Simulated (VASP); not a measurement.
# Si (P6/mmm) in VASP: a series of runs

Runs on Si. Level: PBEsol. Tasks: relaxation of cell and atoms.

Program: VASP 6.6.1. These are calculated values, not measurements. Logs are shortened: lines on timing, memory, paths and dates and some standing lists are left out, and cuts for length are marked.

### 1 The cell of the first run

It takes space group P6/mmm (No. 191, hexagonal). The conventional cell has a = 2.527 Å, b = 2.527 Å, c = 2.373 Å, α = 90.00°, β = 90.00°, γ = 120.00°. Si (site symmetry 6/mmm) has 8 Si at 2.37 to 2.53 Å within 3.1 Å.

This isn't the form of Si at room conditions, which is diamond.

### 2 Relaxation of cell and atoms, PBEsol, target pressure 30 GPa, at which the enthalpy is minimised

Contents of INCAR:

```
ALGO = Normal
EDIFF = 1E-6
EDIFFG = -0.03
ENCUT = 600
GGA = PS
IBRION = 2
ISIF = 3
ISMEAR = 1
LASPH = T
LCHARG = F
LREAL = F
LWAVE = F
NELM = 60
NSW = 100
PREC = Accurate
PSTRESS = 300.0
SIGMA = 0.15
```

Contents of KPOINTS:

```
k-points
0
Gamma
  12 12 11
```

Contents of POSCAR:

```
Si
1.0
    2.5270000000      0.0000000000      0.0000000000
   -1.2635000000      2.1884461954      0.0000000000
    0.0000000000      0.0000000000      2.3730000000
Si
1
Direct
    0.0000000000      0.0000000000      0.0000000000
```

Potentials or basis: VASP PAW PBE potentials, release 64 (Si).

The run is started by

```bash
$ cat potpaw_PBE.64/Si/POTCAR > POTCAR
$ mpirun -np 1 vasp_std > vasp.out
```

OUTCAR:

```text
EDIFF = 1E-6
   EDIFFG = -0.03
   ENCUT = 600
   GGA = PS
   IBRION = 2
   ISIF = 3
   ISMEAR = 1
   LASPH = T
   LREAL = F
   NELM = 60
   NSW = 100
   PREC = Accurate
   PSTRESS = 300.0

 ion  position               nearest neighbor table
   1  0.000  0.000  0.000-

  LATTYP: Found a hexagonal cell.
 ALAT       =     2.5270000000
 C/A-ratio  =     0.9390581717

  Lattice vectors:

 A1 = (   2.5270000000,   0.0000000000,   0.0000000000)
 A2 = (  -1.2635000000,   2.1884461954,   0.0000000000)
 A3 = (   0.0000000000,   0.0000000000,   2.3730000000)

Analysis of symmetry for initial positions (statically):
=====================================================================
 Subroutine PRICEL returns:
 Original cell was already a primitive cell.

 Routine SETGRP: Setting up the symmetry group for a
 hexagonal supercell.

 Subroutine GETGRP returns: Found 24 space group operations
 (whereof 24 operations were pure point group operations)
 out of a pool of 24 trial point group operations.

The static configuration has the point symmetry D_6h.

Analysis of symmetry for dynamics (positions and initial velocities):
=====================================================================
 Subroutine PRICEL returns:
 Original cell was already a primitive cell.

 Routine SETGRP: Setting up the symmetry group for a
 hexagonal supercell.

 Subroutine GETGRP returns: Found 24 space group operations
 (whereof 24 operations were pure point group operations)
 out of a pool of 24 trial point group operations.

The dynamic configuration has the point symmetry D_6h.

 Subroutine INISYM returns: Found 24 space group operations
 (whereof 24 operations are pure point group operations),
 and found     1 'primitive' translations

----------------------------------------------------------------------------------------

                                     Primitive cell

  volume of cell :      13.1232

  direct lattice vectors                    reciprocal lattice vectors
     2.527000000  0.000000000  0.000000000     0.395726157  0.228472604  0.000000000
    -1.263500000  2.188446195  0.000000000     0.000000000  0.456945207  0.000000000
     0.000000000  0.000000000  2.373000000     0.000000000  0.000000000  0.421407501

  length of vectors
     2.527000000  2.527000000  2.373000000     0.456945207  0.456945207  0.421407501

  position of ions in fractional coordinates (direct lattice)
     0.000000000  0.000000000  0.000000000

  ion indices of the primitive-cell ions
   primitive index   ion index
                 1           1

----------------------------------------------------------------------------------------

 KPOINTS: k-points

Automatic generation of k-mesh.
 Grid dimensions read from file:
 generate k-points for:   12   12   11

 Generating k-lattice:

  Cartesian coordinates                     Fractional coordinates (reciprocal lattice)
     0.032977180  0.019039384  0.000000000     0.083333333  0.000000000  0.000000000
     0.000000000  0.038078767  0.000000000     0.000000000  0.083333333  0.000000000
     0.000000000  0.000000000  0.038309773     0.000000000  0.000000000  0.090909091

  Length of vectors
     0.038078767  0.038078767  0.038309773

  Shift w.r.t. Gamma in fractional coordinates (k-lattice)
     0.000000000  0.000000000  0.000000000

 Subroutine IBZKPT returns following result:
 ===========================================

 Found    114 irreducible k-points:

 Following reciprocal coordinates:
            Coordinates               Weight
  0.000000  0.000000  0.000000      1.000000
  0.083333  0.000000  0.000000      6.000000
  0.166667 -0.000000  0.000000      6.000000
  0.250000 -0.000000  0.000000      6.000000
  0.333333  0.000000  0.000000      6.000000
  0.416667  0.000000  0.000000      6.000000
[... 16 lines left out ...]
  0.250000 -0.000000  0.090909     12.000000
  0.333333  0.000000  0.090909     12.000000
 [... further k-points ...]
   k-points           NKPTS =    114   k-points in BZ     NKDIM =    114   number of bands    NBANDS=      6
   number of dos      NEDOS =    301   number of ions     NIONS =      1
   total plane-waves  NPLWV =   8000
   dimension x,y,z NGX =    20 NGY =   20 NGZ =   20
   dimension x,y,z NGXF=    40 NGYF=   40 NGZF=   40
   ions per type =               1
   NGX,Y,Z   is equivalent  to a cutoff of  13.16, 13.16, 14.01 a.u.
   NGXF,Y,Z  is equivalent  to a cutoff of  26.32, 26.32, 28.02 a.u.
 SYSTEM =  unknown system
   PREC   = accura    normal or accurate (medium, high low for compatibility)
   ISTART =      0    job   : 0-new  1-cont  2-samecut
   ICHARG =      2    charge: 1-file 2-atom 10-const
   ISPIN  =      1    spin polarized calculation?
   LNONCOLLINEAR =      F non collinear calculations
   LSORBIT =      F    spin-orbit coupling
   LASPH  =      T    aspherical Exc in radial PAW
   ENCUT  =  600.0 eV  44.10 Ry    6.64 a.u.   5.05  5.05  4.74*2*pi/ulx,y,z
   NELM   =     60;   NELMIN=  2; NELMDL= -5     # of ELM steps
   EDIFF  = 0.1E-05   stopping-criterion for ELM
   LREAL  =      F    real-space projection
   EDIFFG = -.3E-01   stopping-criterion for IOM
   NSW    =    100    number of steps for IOM
   IBRION =      2    ionic relax: 0-MD 1-quasi-New 2-CG
   NFREE  =      1    steps in history (QN), initial steepest desc. (CG)
   ISIF   =      3    stress and relaxation
   ISYM   =      2    0-nonsym 1-usesym 2-fastsym
   POTIM  = 0.5000    time-step for ionic-motion
   TEBEG  =    0.0;   TEEND  =   0.0 temperature during run
   PSTRESS=  300.0 pullay stress
   NELECT =       4.0000    total number of electrons
   NUPDOWN=      -1.0000    fix difference up-down
   EMIN   =  10.00;   EMAX   =-10.00  energy-range for DOS
   EFERMI =   0.00;   METHOD = LEGACY
   ISMEAR =     1;   SIGMA  =   0.15  broadening in eV -4-tet -1-fermi 0-gaus
   EFERMI_NEDOS =   21; number of points for ismear=-14 and -15
   IALGO  =     38    algorithm
   IMIX   =      4    mixing-type and parameters
     AMIX     =   0.40;   BMIX     =  1.00
     AMIX_MAG =   1.60;   BMIX_MAG =  1.00
  volume/ion in A,a.u.               =      13.12        88.56
  Fermi-wavevector in a.u.,A,eV,Ry     =   1.101747  2.082000 16.515384  1.213846
  Thomas-Fermi vector in A             =   2.238179
   LORBIT       =      0    0 simple, 1 ext, 2 COOP (PROOUT), +10 PAW based schemes
   GGA     = PS    functional components
   LHFCALC =     F    Hartree Fock is set to
   AEXX    =    0.0000 exact exchange contribution
   IVDW    =     0    specifies the selected vdW correction
   LEPSILON=     F    determine dielectric tensor
   LRPA    =     F    only Hartree local field effects (RPA)
 conjugate gradient relaxation of ions
 non-spin polarized calculation
 Methfessel and Paxton  Order N= 1 SIGMA  =   0.15
  energy-cutoff  :      600.00
  volume of cell :       13.12
 maximum number of plane-waves:       450
   NGX = 11   NGY = 11   NGZ =  9

--------------------------------------- Ionic step        1  -------------------------------------------

 number of electron       4.0000000 magnetization

 Free energy of the ion-electron system (eV)
  ---------------------------------------------------
  ext. energy  EPLUGINS =         0.00000000
  ---------------------------------------------------
  free energy    TOTEN  =        -5.47271304 eV

  energy without entropy =       -5.47191641  energy(sigma->0) =       -5.47244750

------------------------ aborting loop because EDIFF is reached ----------------------------------------

  FORCE on cell =-STRESS in cart. coord.  units (eV):
  Direction    XX          YY          ZZ          XY          YZ          ZX
  --------------------------------------------------------------------------------------
  -------------------------------------------------------------------------------------
  Total        1.2224497      1.2224497      1.9316181      0.0000000      0.0000000      0.0000000
  in kB      149.2460106    149.2460106    235.8267063      0.0000000      0.0000000      0.0000000
  external PRESSURE =    -121.8937575 kB  Pullay stress =     300.0000000 kB

 VOLUME and BASIS-vectors are now :
 -----------------------------------------------------------------------------
  energy-cutoff  :      600.00
  volume of cell :       13.12
      direct lattice vectors                 reciprocal lattice vectors
     2.527000000  0.000000000  0.000000000     0.395726157  0.228472604  0.000000000
    -1.263500000  2.188446195  0.000000000     0.000000000  0.456945207  0.000000000
     0.000000000  0.000000000  2.373000000     0.000000000  0.000000000  0.421407501
[... 155 lines left out ...]
  FREE ENERGIE OF THE ION-ELECTRON SYSTEM (eV)
  ---------------------------------------------------
  free  energy   TOTEN  =        -5.3695522369 eV

  energy  without entropy=       -5.3699953694  energy(sigma->0) =       -5.36969995

  enthalpy is  TOTEN    =        -3.0497672402 eV   P V=        2.3197849967

--------------------------------------- Ionic step        6  -------------------------------------------

 number of electron       4.0000000 magnetization

 Free energy of the ion-electron system (eV)
  ---------------------------------------------------
  ext. energy  EPLUGINS =         0.00000000
  ---------------------------------------------------
  free energy    TOTEN  =        -5.36617620 eV

  energy without entropy =       -5.36694591  energy(sigma->0) =       -5.36643277

 E-fermi :  12.0129     XC(G=0): -11.8300

 val. band max:       11.9048810033   @ k =   0.3333   0.2500   0.4545
 cond. band min:      12.0906926891   @ k =   0.4167   0.0000   0.4545
 fundamental gap:      0.1858116859
 Fermi energy:        12.0128625098

 k-point     1 :       0.0000    0.0000    0.0000
  band No.  band energies     occupation
      1      -3.7553      2.00000
      2      19.4324      0.00000
      3      20.6272      0.00000
      4      24.7855      0.00000
      5      24.7855      0.00000
      6      25.2073      0.00000

 k-point     2 :       0.0833    0.0000    0.0000
  band No.  band energies     occupation
      1      -3.5334      2.00000
      2      19.0086      0.00000
      3      20.8117      0.00000
      4      22.2043      0.00000
      5      22.9327      0.00000
      6      25.9799      0.00000
[... 181 lines left out ...]
 k-point    23 :       0.2500   -0.0000    0.0909
  band No.  band energies     occupation
      1      -1.5580      2.00000
      2      13.3634     -0.00000
      3      18.1704      0.00000
      4      20.1387      0.00000
      5      22.4220      0.00000
      6      28.5024      0.00000

 k-point    24 :       0.3333    0.0000    0.0909
  band No.  band energies     occupation
      1      -0.0301      2.00000
      2      10.0591      2.00000
      3      18.5417      0.00000
      4      19.2149      0.00000
      5      22.4230      0.00000
      6      29.7749      0.00000

 [... further k-points ...]
[... 5 lines left out ...]
  --------------------------------------------------------------------------------------
  -------------------------------------------------------------------------------------
  Total        2.3261501      2.3261501      2.3237465      0.0000000     -0.0000000      0.0000000
  in kB      301.4181867    301.4181867    301.1067330      0.0000000     -0.0000000      0.0000000
  external PRESSURE =       1.3143688 kB  Pullay stress =     300.0000000 kB

 VOLUME and BASIS-vectors are now :
 -----------------------------------------------------------------------------
  energy-cutoff  :      600.00
  volume of cell :       12.36
      direct lattice vectors                 reciprocal lattice vectors
     2.460387632  0.000000000  0.000000000     0.406440021  0.234658255  0.000000000
    -1.230193816  2.130758193 -0.000000000     0.000000000  0.469316511  0.000000000
     0.000000000  0.000000000  2.358528687     0.000000000  0.000000000  0.423993147

 POSITION                                       TOTAL-FORCE (eV/Angst)
 -----------------------------------------------------------------------------------
      2.46039      0.00000      0.00000         0.000000      0.000000      0.000000
 -----------------------------------------------------------------------------------
    total drift:                                0.000000      0.000000      0.000000

  FREE ENERGIE OF THE ION-ELECTRON SYSTEM (eV)
  ---------------------------------------------------
  free  energy   TOTEN  =        -5.3661762025 eV

  energy  without entropy=       -5.3669459132  energy(sigma->0) =       -5.36643277

  enthalpy is  TOTEN    =        -3.0509707443 eV   P V=        2.3152054582

 reached required accuracy - stopping structural energy minimisation
```

Run time: 18 s. Hardware: 1 thread of Intel Xeon Platinum 8488C (Sapphire Rapids), shared host; peak memory 0.13 GiB.

Results:

```
Free energy                                                : -5.3662 eV
Relaxed volume                                             : 12.36 Å³/atom
Relaxed cell                                               : a = 2.460 Å, b = 2.460 Å, c = 2.359 Å, α = 90.00°, β = 90.00°, γ = 120.00°
Space group after relaxing (to 0.1 Å)                      : P6/mmm (No. 191)
Energy change on relaxing (the run minimises the enthalpy) : +106.5 meV/atom
Ionic steps                                                : 6
Pressure after relaxing                                    : 30.1 GPa
Band gap on the k mesh                                     : zero (bands 2 and 3 overlap by 12.80 eV)
```

The path:
| step | energy change (eV) | largest force (eV/Å) | pressure (GPa) | volume (Å³) |
| --- | --- | --- | --- | --- |
| 1 | 0.0000 | 0.0000 | 17.81 | 13.12 |
| 2 | 0.3839 | 0.0000 | 54.82 | 11.31 |
| 3 | 0.1074 | 0.0000 | 30.28 | 12.36 |
| 4 | 0.1107 | 0.0000 | 30.61 | 12.35 |
| 5 | 0.1032 | 0.0000 | 29.59 | 12.39 |
| 6 | 0.1065 | 0.0000 | 30.13 | 12.36 |

Final structure:
```yaml
crystal:
  lattice:
    - [2.46039, 0.00000, 0.00000]
    - [-1.23019, 2.13076, 0.00000]
    - [0.00000, 0.00000, 2.35853]
  atoms:
    - { symbol: Si, position: [0.00000, 0.00000, 0.00000] }
```

Levels at points of the mesh, in eV from the Fermi level:
| k point | band 1 | band 2 | band 3 | band 4 | band 5 | band 6 |
| --- | --- | --- | --- | --- | --- | --- |
| (0.00, 0.00, 0.00) | -15.77 | 7.42 | 8.61 | 12.77 | 12.77 | 13.19 |
| (0.50, 0.00, 0.00) | -7.96 | -7.95 | 6.29 | 6.83 | 14.84 | 15.68 |

Caveat: the cell is relaxed towards a set pressure, so the run minimises the enthalpy, not the energy; the PAW data sets were made with another functional, which shifts forces and pressure a little.

(Part 1 of 2 ends here.)
